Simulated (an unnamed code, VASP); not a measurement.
## BPO4: VASP beside the unnamed code

Wanted: the spread between two codes on one cell, functional and k mesh.

Main program and level: unnamed code; plane waves, with VASP 6.6.1 beside it; single point at LDA.

The database entry behind the starting cell is an old determination (1934), so it need not match the best structure at ambient conditions.

### Step 1. Starting point

The structure is tetragonal, space group I-4 (No. 82). Conventional cell: a = 4.332 Å, b = 4.332 Å, c = 6.640 Å, α = 90.00°, β = 90.00°, γ = 90.00°. Nearest to P lie 4 O at 1.54 Å. Nearest to O lie 1 B at 1.44 Å and 1 P at 1.54 Å. B has 4 O at 1.44 Å nearest. Farther neighbours and most contacts between anions are not listed.

### Step 2. The unnamed code: single point, LDA

The unnamed code runs on its default PAW (the set named soft_2) files.

A single point gives forces, pressure and levels at one fixed geometry, so differences don't come from the geometry; what else differs is listed under the comparison.

File input.yaml:

```yaml
crystal:
  lattice:
    - [-2.166, 2.166, 3.32]
    - [2.166, -2.166, 3.32]
    - [2.166, 2.166, -3.32]
  atoms:
    - { symbol: P, position: [0.0, 0.0, 0.0] }
    - { symbol: O, position: [0.007, 0.609, 0.878] }
    - { symbol: O, position: [0.871, 0.993, 0.602] }
    - { symbol: O, position: [0.731, 0.129, 0.122] }
    - { symbol: O, position: [0.391, 0.269, 0.398] }
    - { symbol: B, position: [0.75, 0.25, 0.5] }
hamiltonian:
  xc: lda
  pseudopotentials: { kind: paw }
kpoints:
  mp_grid: { grid: [6, 6, 6] }
scf:
  occupations: { method: gaussian, width: 0.01 }
  n_extra_bands: 5
output:
  forces: true
  stress: true
  eigenvalues: true
  write_density: true
  write_potential: true
  elf: true
  volumetric_format: npy
```

Started as:

```
dft run input.yaml --threads 4 --pin off --max-ram 9216MiB --backend cpu --events-out ev --progress --plain --runs-dir out
```

Numbers of over 12 decimals in the logs are rounded to 6 here.

Output:

```text
scf.n_extra_bands = 5 over 16 filled bands (N_el = 32.0): the run solves 21 bands
Engine: dft, aarch64-unknown-linux-gnu
Pseudopotentials: kind: paw
Pseudopotential: P, paw, valence charge 5, recommended cutoff 420 eV (normal), P.paw
Pseudopotential: O, paw, valence charge 6, recommended cutoff 420 eV (normal), O.paw
Pseudopotential: B, paw, valence charge 3, recommended cutoff 420 eV (normal), B.paw
Functional definition: SPW92
  exchange = slater_x
  correlation = pw_c
Crystal: 6 atoms, lattice volume = 62.304 Å³
Basis set: ecut = 420 eV, 1227 PW (Γ)
Bands: 21, of which v1, the nominal top of the filled ones, is band 16 counted from 1 (15 counted from 0)
Symmetry: 4 space group operations
Space group: I-4 (ITA 82), of the structure as read, at distance tolerance 4.0e-5 Å
k-points: 36 of 216 (time reversal used)
Non-local potential: P, projectors of the file, l = 0: 2, l = 1: 2, l = 2: 2
Non-local potential: O, projectors of the file, l = 0: 2, l = 1: 2, l = 2: 1
Non-local potential: B, projectors of the file, l = 0: 2, l = 1: 2, l = 2: 1
PAW form: soft (Blöchl's): semilocal exchange-correlation on the pseudo side does not see the compensation charge
PAW frozen core: P, regenerated for the run's functional, and the local potential with it (the file was generated under x = pbe(κ = 0.804, μ = 0.219515), c = pbe(β = 0.066725))
PAW frozen core: O, regenerated for the run's functional, and the local potential with it (the file was generated under x = pbe(κ = 0.804, μ = 0.219515), c = pbe(β = 0.066725))
PAW frozen core: B, regenerated for the run's functional, and the local potential with it (the file was generated under x = pbe(κ = 0.804, μ = 0.219515), c = pbe(β = 0.066725))
PAW one-centre angular grid: P, 110 points (default); XC on 64 Gauss nodes
PAW one-centre angular grid: O, 110 points (default); XC on 64 Gauss nodes
PAW one-centre angular grid: B, 110 points (default); XC on 64 Gauss nodes
Initial density: superposition of atomic densities (neutral atoms: chi_scale 0, normalization atom), corrected by the library's trained network
Initial wavefunctions: pseudopotential atomic-orbital guess
Functional: x = slater, c = lda
SCF iter   1: F=—  HF=-3101.025719 eV  |F-HF|=—  |Δ(HF+E_count)|=         —  Δρ=1.28e-2  dr2=8.24e-2  ethr=1.77e-3  ⟨swp⟩=8.0  Hψ=5005  notcnv=0
preconditioner: auto → none  [insulator: Δε(μ)=7.138 eV  Ē_g=17.274 eV  σ=0.010 eV  W_gap=1.00  n_scr=14 (ndim 8)  ℏωp=26.6 eV  f_vac=0.129  D(μ)=0.00/eV (n_scr^D=0)  ε∞_Penn≈3.4]
SCF iter   2: F=—  HF=-3101.003135 eV  |F-HF|=—  |Δ(HF+E_count)|=   2.26e-2  Δρ=5.45e-3  dr2=8.12e-3  ethr=2.57e-4  ⟨swp⟩=3.0  Hψ=1714  notcnv=0  defer=36
SCF iter   3: F=—  HF=-3101.000370 eV  |F-HF|=—  |Δ(HF+E_count)|=   2.77e-3  Δρ=1.76e-3  dr2=7.62e-4  ethr=2.54e-5  ⟨swp⟩=2.8  Hψ=1369  notcnv=0  defer=36
SCF iter   4: F=—  HF=-3101.000156 eV  |F-HF|=—  |Δ(HF+E_count)|=   2.14e-4  Δρ=3.23e-4  dr2=9.87e-5  ethr=2.38e-6  ⟨swp⟩=3.0  Hψ=1508  notcnv=0  defer=36
SCF iter   5: F=—  HF=-3101.000121 eV  |F-HF|=—  |Δ(HF+E_count)|=   3.50e-5  Δρ=8.78e-5  dr2=2.39e-6  ethr=3.09e-7  ⟨swp⟩=2.0  Hψ=1187  notcnv=0  defer=36
SCF iter   6: F=-3101.000120 eV  HF=-3101.000120 eV  |F-HF|=2.20e-9  |Δ(HF+E_count)|=   7.80e-7  Δρ=1.67e-5  dr2=5.48e-8  ethr=3.13e-10  ⟨swp⟩=15.3  Hψ=6699  notcnv=0
SCF 1 converged in 6 iterations: F = -3101.000120 eV  dr2 = 5.48e-8
  greatest PAW one-centre occupation: 0.860 electrons in one spin orbital (limit 2), on the O atom at site 4 (counted from 0), in its partial waves of l = 0
SCF converged after 6 iterations
Free energy (F): -3101.000120 eV
Harris-Foulkes:  -3101.000120 eV  (|F-HF|=2.20e-9)
Internal energy: -3101.000120 eV  (E = F + TS)
E sigma→0 (E₀):  -3101.000120 eV
Fermi energy:    6.360050 eV
--- Per-component energies (eV) ---
  E_band       = -147.859053
  E_kinetic    = 837.639812
  E_local      = -1989.579760  (includes V_loc(G=0)·N_el)
  E_nonlocal   = 244.373260
  E_hartree    = 698.441092
  E_xc         = -384.375274
  E_vxc        = -473.599366  (∫ρ·V_xc dr)
  E_paw        = -1205.349992  (= ΣΔE_a)
  E_vpaw       = -163.586928  (= ΣTr[D̂ρ^β])
  E_aug_tail   = 0.010398  (compensation charges beyond the density's cutoff)
  E_ewald      = -1302.710527
  E_core_change = 0.550872  (= ΣΔE_core)
  E_smearing   = -0.000000  (= −TS)
  E_closure    = -0.000000  (closes the sum)
  Σ components = -3101.000120   (vs F -3101.000120, Δ=0.00e0)
--- Forces (eV/Å), atoms counted from 1 ---
  atom   1  P      0.00000000    -0.00000000     0.00000000
  atom   2  O      0.88251300     0.01849612     0.99780849
  atom   3  O     -0.01849612     0.88251300    -0.99780849
  atom   4  O     -0.88251300    -0.01849612     0.99780849
  atom   5  O      0.01849612    -0.88251300    -0.99780849
  atom   6  B     -0.00000000     0.00000000     0.00000000
  max |Σ_I F_I| component: 4.44e-16 eV/Å
--- Stress (GPa, compression-positive) ---
       -0.976992       0.000003       0.000000
       -0.000003      -0.976992       0.000000
        0.000000       0.000000      -1.581194
  P = ⅓ Tr σ = -1.1784 GPa (-11.784 kbar)
--- Band table (eV; the first three rows and the last of 36) ---
  k-point 0: bands = [... 12 lower, 1.4763, 1.6582, 2.5017, 2.5017, 9.9922, 10.9809, 13.1048, 13.1048, ... 1 higher]
  k-point 1: bands = [... 12 lower, 1.4179, 1.5871, 2.5073, 2.5421, 10.6575, 11.3522, 12.7745, 13.1202, ... 1 higher]
  k-point 2: bands = [... 12 lower, 1.4552, 2.0535, 2.4659, 2.6310, 11.7661, 12.0224, 12.2859, 13.4581, ... 1 higher]
  k-point 35: bands = [... 12 lower, 0.6272, 0.6827, 2.7279, 2.7279, 12.0775, 12.0775, 12.4952, 12.6223, ... 1 higher]
```

It took 1.6 s on 4 threads of Arm Neoverse V2, shared host; peak memory 0.38 GiB.

The run ends at a pressure of -1.18 GPa, with forces up to 1.3 eV/Å.

### Step 3. VASP: single point, LDA

The same cell, functional (in two slightly different forms), mesh and smearing now go to VASP, with its own data sets and cutoff.

Lines of VASP's logs that name or quote its potential files are left out.

File INCAR:

```
SYSTEM = BPO4
PREC = Accurate
ENCUT = 520
EDIFF = 1E-07
NELM = 100
ISMEAR = 0
SIGMA = 0.01
LREAL = .FALSE.
ALGO = Normal
GGA = CA
NBANDS = 22
LORBIT = 11
LWAVE = .FALSE.
LCHARG = .FALSE.
KPAR = 2
```

File POSCAR:

```
BPO4
1.0
   -2.1660000000      2.1660000000      3.3200000000
    2.1660000000     -2.1660000000      3.3200000000
    2.1660000000      2.1660000000     -3.3200000000
P O B
1 4 1
Direct
    0.0000000000      0.0000000000      0.0000000000
    0.0070000000      0.6090000000      0.8780000000
    0.8710000000      0.9930000000      0.6020000000
    0.7310000000      0.1290000000      0.1220000000
    0.3910000000      0.2690000000      0.3980000000
    0.7500000000      0.2500000000      0.5000000000
```

File KPOINTS:

```
Automatic mesh
0
Gamma
6 6 6
0 0 0
```

The projector-augmented-wave data sets are P, O and B (PBE family, release 64).

Started as:

```
mpirun -np 2 vasp_std
```

Output:

```text
[banner, memory and clock lines left out]
running    2 mpi-ranks, on    1 nodes
 distrk:  each k-point on    1 cores,    2 groups
 distr:  one band on    1 cores,    1 groups

 POSCAR found type information on POSCAR P O B
 POSCAR found :  3 types and       6 ions
|                                                                             |
|               ----> ADVICE to this user running VASP <----                  |
|                                                                             |
|     You enforced a specific xc type in the INCAR file but a different       |
|     [... a line on the potential file left out ...]
|     I HOPE YOU KNOW WHAT YOU ARE DOING!                                     |
|                                                                             |

 LDA part: xc-table for (Slater(with rela. corr.)+CA(PZ))
 , standard interpolation
 POSCAR, INCAR and KPOINTS ok, starting setup
 FFT: planning ... GRIDC
 FFT: planning ... GRID_SOFT
 FFT: planning ... GRID
 WAVECAR not read
 entering main loop
       N       E                     dE             d eps       ncg     rms          rms(c)
DAV:   1     0.171005142026E+03    0.17101E+03   -0.17588E+04  1584   0.136E+03
DAV:   2    -0.459773082168E+02   -0.21698E+03   -0.20920E+03  2152   0.312E+02
DAV:   3    -0.551420957363E+02   -0.91648E+01   -0.91297E+01  2010   0.671E+01
DAV:   4    -0.552279526043E+02   -0.85857E-01   -0.85827E-01  1944   0.727E+00
DAV:   5    -0.552291634899E+02   -0.12109E-02   -0.12108E-02  2016   0.853E-01    0.212E+01
DAV:   6    -0.506369935123E+02    0.45922E+01   -0.14912E+01  1938   0.269E+01    0.968E+00
DAV:   7    -0.505674864198E+02    0.69507E-01   -0.59983E-01  2010   0.527E+00    0.366E+00
DAV:   8    -0.505270405450E+02    0.40446E-01   -0.37827E-02  1980   0.160E+00    0.856E-01
DAV:   9    -0.505239134991E+02    0.31270E-02   -0.47611E-03  2010   0.523E-01    0.155E-01
DAV:  10    -0.505239805746E+02   -0.67076E-04   -0.27278E-04  1938   0.111E-01    0.933E-02
DAV:  11    -0.505239916659E+02   -0.11091E-04   -0.16604E-05  1998   0.320E-02    0.325E-02
DAV:  12    -0.505239940878E+02   -0.24219E-05   -0.42591E-06  1890   0.160E-02    0.223E-03
DAV:  13    -0.505239941901E+02   -0.10232E-06   -0.42220E-07  1772   0.485E-03    0.955E-04
DAV:  14    -0.505239941865E+02    0.36653E-08   -0.35586E-08  1320   0.145E-03
   1 F= -.50523994E+02 E0= -.50523994E+02  d E =-.577354E-14
```

Hardware: 2 MPI ranks of AMD EPYC 7R43 (Zen 3), shared host.

From OUTCAR (step 3):

```text
ion  position               nearest neighbor table
   1  0.000  0.000  0.000-   2 1.54   4 1.54   5 1.54   3 1.54
   2  0.007  0.609  0.878-   6 1.44   1 1.54
   3  0.871  0.993  0.602-   6 1.44   1 1.54
   4  0.731  0.129  0.122-   6 1.44   1 1.54
   5  0.391  0.269  0.398-   6 1.44   1 1.54
   6  0.750  0.250  0.500-   3 1.44   2 1.44   4 1.44   5 1.44

  LATTYP: Found a body centered tetragonal cell.
 ALAT       =     4.3320000000
 C/A-ratio  =     1.5327793167

 Subroutine GETGRP returns: Found  4 space group operations
 (whereof  4 operations were pure point group operations)

The static configuration has the point symmetry S_4 .

 Found     36 irreducible k-points:

   k-points           NKPTS =     36   k-points in BZ     NKDIM =     36   number of bands    NBANDS=     22

   dimension x,y,z NGX =    36 NGY =   36 NGZ =   36
   dimension x,y,z NGXF=    72 NGYF=   72 NGZF=   72

   ENCUT  =  520.0 eV  38.22 Ry    6.18 a.u.   8.40  8.40  8.40*2*pi/ulx,y,z

   NELECT =      32.0000    total number of electrons

 k-points in reciprocal lattice and weights: Automatic mesh
   0.00000000  0.00000000  0.00000000       0.005
   0.16666667 -0.00000000  0.00000000       0.037
   0.33333333 -0.00000000  0.00000000       0.037
   0.50000000  0.00000000  0.00000000       0.019
   0.16666667  0.16666667  0.00000000       0.037
   0.33333333  0.16666667  0.00000000       0.037
  -0.16666667 -0.33333333 -0.00000000       0.037
   0.50000000  0.16666667  0.00000000       0.037
  -0.16666667  0.50000000  0.00000000       0.037
[...]
-0.33333333 -0.33333333  0.33333333       0.009
   0.50000000  0.50000000  0.50000000       0.005

 average (electrostatic) potential at core
       1 -87.8110       2 -72.7750       3 -72.7750       4 -72.7750       5 -72.7750
       6 -30.6819

 E-fermi :   0.6111

 k-point     1 :       0.0000    0.0000    0.0000
  band No.  band energies     occupation
    ...
     12      -0.6857      2.00000
     13      -0.6857      2.00000
     14      -0.5055      2.00000
     15       0.3428      2.00000
     16       0.3428      2.00000
     17       7.8043      0.00000
     18       8.7983      0.00000
     19      10.9392      0.00000
     20      10.9392      0.00000
     21      12.1776      0.00000
    ...

 k-point     2 :       0.1667   -0.0000    0.0000
  band No.  band energies     occupation
    ...
     12      -0.9534      2.00000
     13      -0.6531      2.00000
     14      -0.5911      2.00000
     15       0.2898      2.00000
     16       0.4051      2.00000
     17       8.2736      0.00000
     18       9.1143      0.00000
     19      10.6372      0.00000
     20      10.9059      0.00000
     21      12.1337      0.00000
    ...

 k-point     3 :       0.3333   -0.0000    0.0000
  band No.  band energies     occupation
    ...
     12      -1.1637      2.00000
     13      -0.7479      2.00000
     14      -0.3539      2.00000
     15       0.1953      2.00000
     16       0.5034      2.00000
     17       9.0533      0.00000
     18       9.8095      0.00000
     19      10.3278      0.00000
     20      10.9142      0.00000
     21      12.1281      0.00000
    ...

  Total        0.0576834      0.0576834     -0.1625831      0.0000000      0.0000000      0.0000000
  in kB        1.4833584      1.4833584     -4.1809128      0.0000001      0.0000000      0.0000000
  external PRESSURE =      -0.4047320 kB  Pullay stress =       0.0000000 kB

  energy-cutoff  :      520.00
  volume of cell :       62.30
      direct lattice vectors                 reciprocal lattice vectors
    -2.166000000  2.166000000  3.320000000     0.000000000  0.230840259  0.150602410
     2.166000000 -2.166000000  3.320000000     0.230840259  0.000000000  0.150602410
     2.166000000  2.166000000 -3.320000000     0.230840259  0.230840259  0.000000000

 POSITION                                       TOTAL-FORCE (eV/Angst)
 -----------------------------------------------------------------------------------
      0.00000      0.00000      0.00000         0.000000     -0.000000     -0.000000
      3.20568      0.59782     -0.86984         0.846723      0.080932      0.967598
      1.56818      1.03968      4.18984        -0.080932      0.846723     -0.967598
     -1.03968      1.56818      2.45016        -0.846723     -0.080932      0.967598
      0.59782      1.12632      0.86984         0.080932     -0.846723     -0.967598
      0.00000      2.16600      1.66000         0.000000     -0.000000     -0.000000
 -----------------------------------------------------------------------------------
    total drift:                               -0.000001     -0.000001     -0.000001

  FREE ENERGIE OF THE ION-ELECTRON SYSTEM (eV)
  ---------------------------------------------------
  free  energy   TOTEN  =       -50.5239941865 eV

  energy  without entropy=      -50.5239941865  energy(sigma->0) =      -50.52399419

 total charge
# of ion       s       p       d       tot
------------------------------------------
    1        0.896   1.497   0.000   2.393
    2        1.546   3.685   0.000   5.231
    3        1.546   3.685   0.000   5.231
    4        1.546   3.685   0.000   5.231
    5        1.546   3.685   0.000   5.231
    6        0.666   1.412   0.000   2.078
--------------------------------------------------
tot          7.748  17.647   0.000  25.395

[... 3 further parts left out ...]
```

The run ends at a pressure of -0.04 GPa, with forces up to 1.3 eV/Å.

### Step 4. Side by side

Known differences besides the PAW data sets themselves: the two LDA forms differ slightly; the cutoff is 420 eV in the unnamed code and 520 eV in VASP; the unnamed code makes its cores anew for this functional, VASP keeps those of its PBE data sets. Total energies have different zeros and are not compared.

The two programs side by side:

```
              quantity  unnamed  VASP  difference
        pressure (GPa)   -1.18  -0.04       -1.14
gap on the k mesh (eV)   7.264  7.241      +0.023
```

Forces (eV/Å; atoms numbered as in POSCAR):

```
atom        unnamed x, y, z           VASP x, y, z
  P1    0.000, 0.000, 0.000    0.000, 0.000, 0.000
  O2    0.883, 0.018, 0.998    0.847, 0.081, 0.968
  O3  -0.018, 0.883, -0.998  -0.081, 0.847, -0.968
  O4  -0.883, -0.018, 0.998  -0.847, -0.081, 0.968
  O5  0.018, -0.883, -0.998  0.081, -0.847, -0.968
  B6    0.000, 0.000, 0.000    0.000, 0.000, 0.000
```

The forces differ by 37 meV/Å r.m.s., which is 6.1 % of the r.m.s. force of 0.61 eV/Å (both taken over all components). The unnamed code's pressure holds a Pulay correction of 1.06 GPa; VASP's holds none.

### Step 5. Looking for the cause

The difference is large enough to ask for its cause, so further runs change the set-up of one program at a time, as the table lists.

```
                                                           run  r.m.s. force difference (% of the r.m.s. force)
                                                      as above                                              6.1
cores kept as stored, as VASP does, whose cores stay as stored                                              2.4
                            unnamed's all-electron LAPW method                                              2.8
                      unnamed's larger PAW set (cutoff 900 eV)                                              2.9
                   norm-conserving potentials (cutoff 1143 eV)                                               22
```

Wall times of the further runs, in the table's order: the unnamed code 1.6 s, the unnamed code 31 s, the unnamed code 3.4 s and the unnamed code 3.9 s, on 4 threads of Arm Neoverse V2, shared host.

### Step 6. Results

| Property | Result |
| --- | --- |
| r.m.s. force difference (single point, LDA) | 6.1 % of the r.m.s. force |
| difference in pressure (single point, LDA) | -1.1 GPa |

In words: The r.m.s. force difference is 6.1 % of the r.m.s. force (single point, LDA), beyond the 3 % picked in this series as the mark of a large difference. Also far apart in the single point, LDA pair: the difference in pressure, -1.1 GPa. For single point, LDA: with cores kept as stored, as VASP does, whose cores stay as stored the r.m.s. force difference shrinks in size, from 6.1 to 2.4 % of the r.m.s. force. The all-electron run, which needs no data set, lies 2.8 % of the r.m.s. force from VASP, against 6.1 for the unnamed code's PAW result. Differences of this kind measure data sets and numerical settings, not the functional's error against experiment.

[Lines on the potential files, build, host, timing and source positions are cut from VASP's logs without a mark.]

[Logs are printed without paths, hosts, clocks, repeated set-up lines and the standing remarks that a program may print on its own settings, such as how far it seeks lower states.]

[Hosts, paths, dates, database ids (printed as entryN), source tags and the programs' standing remarks are cut or masked in the printed files.]
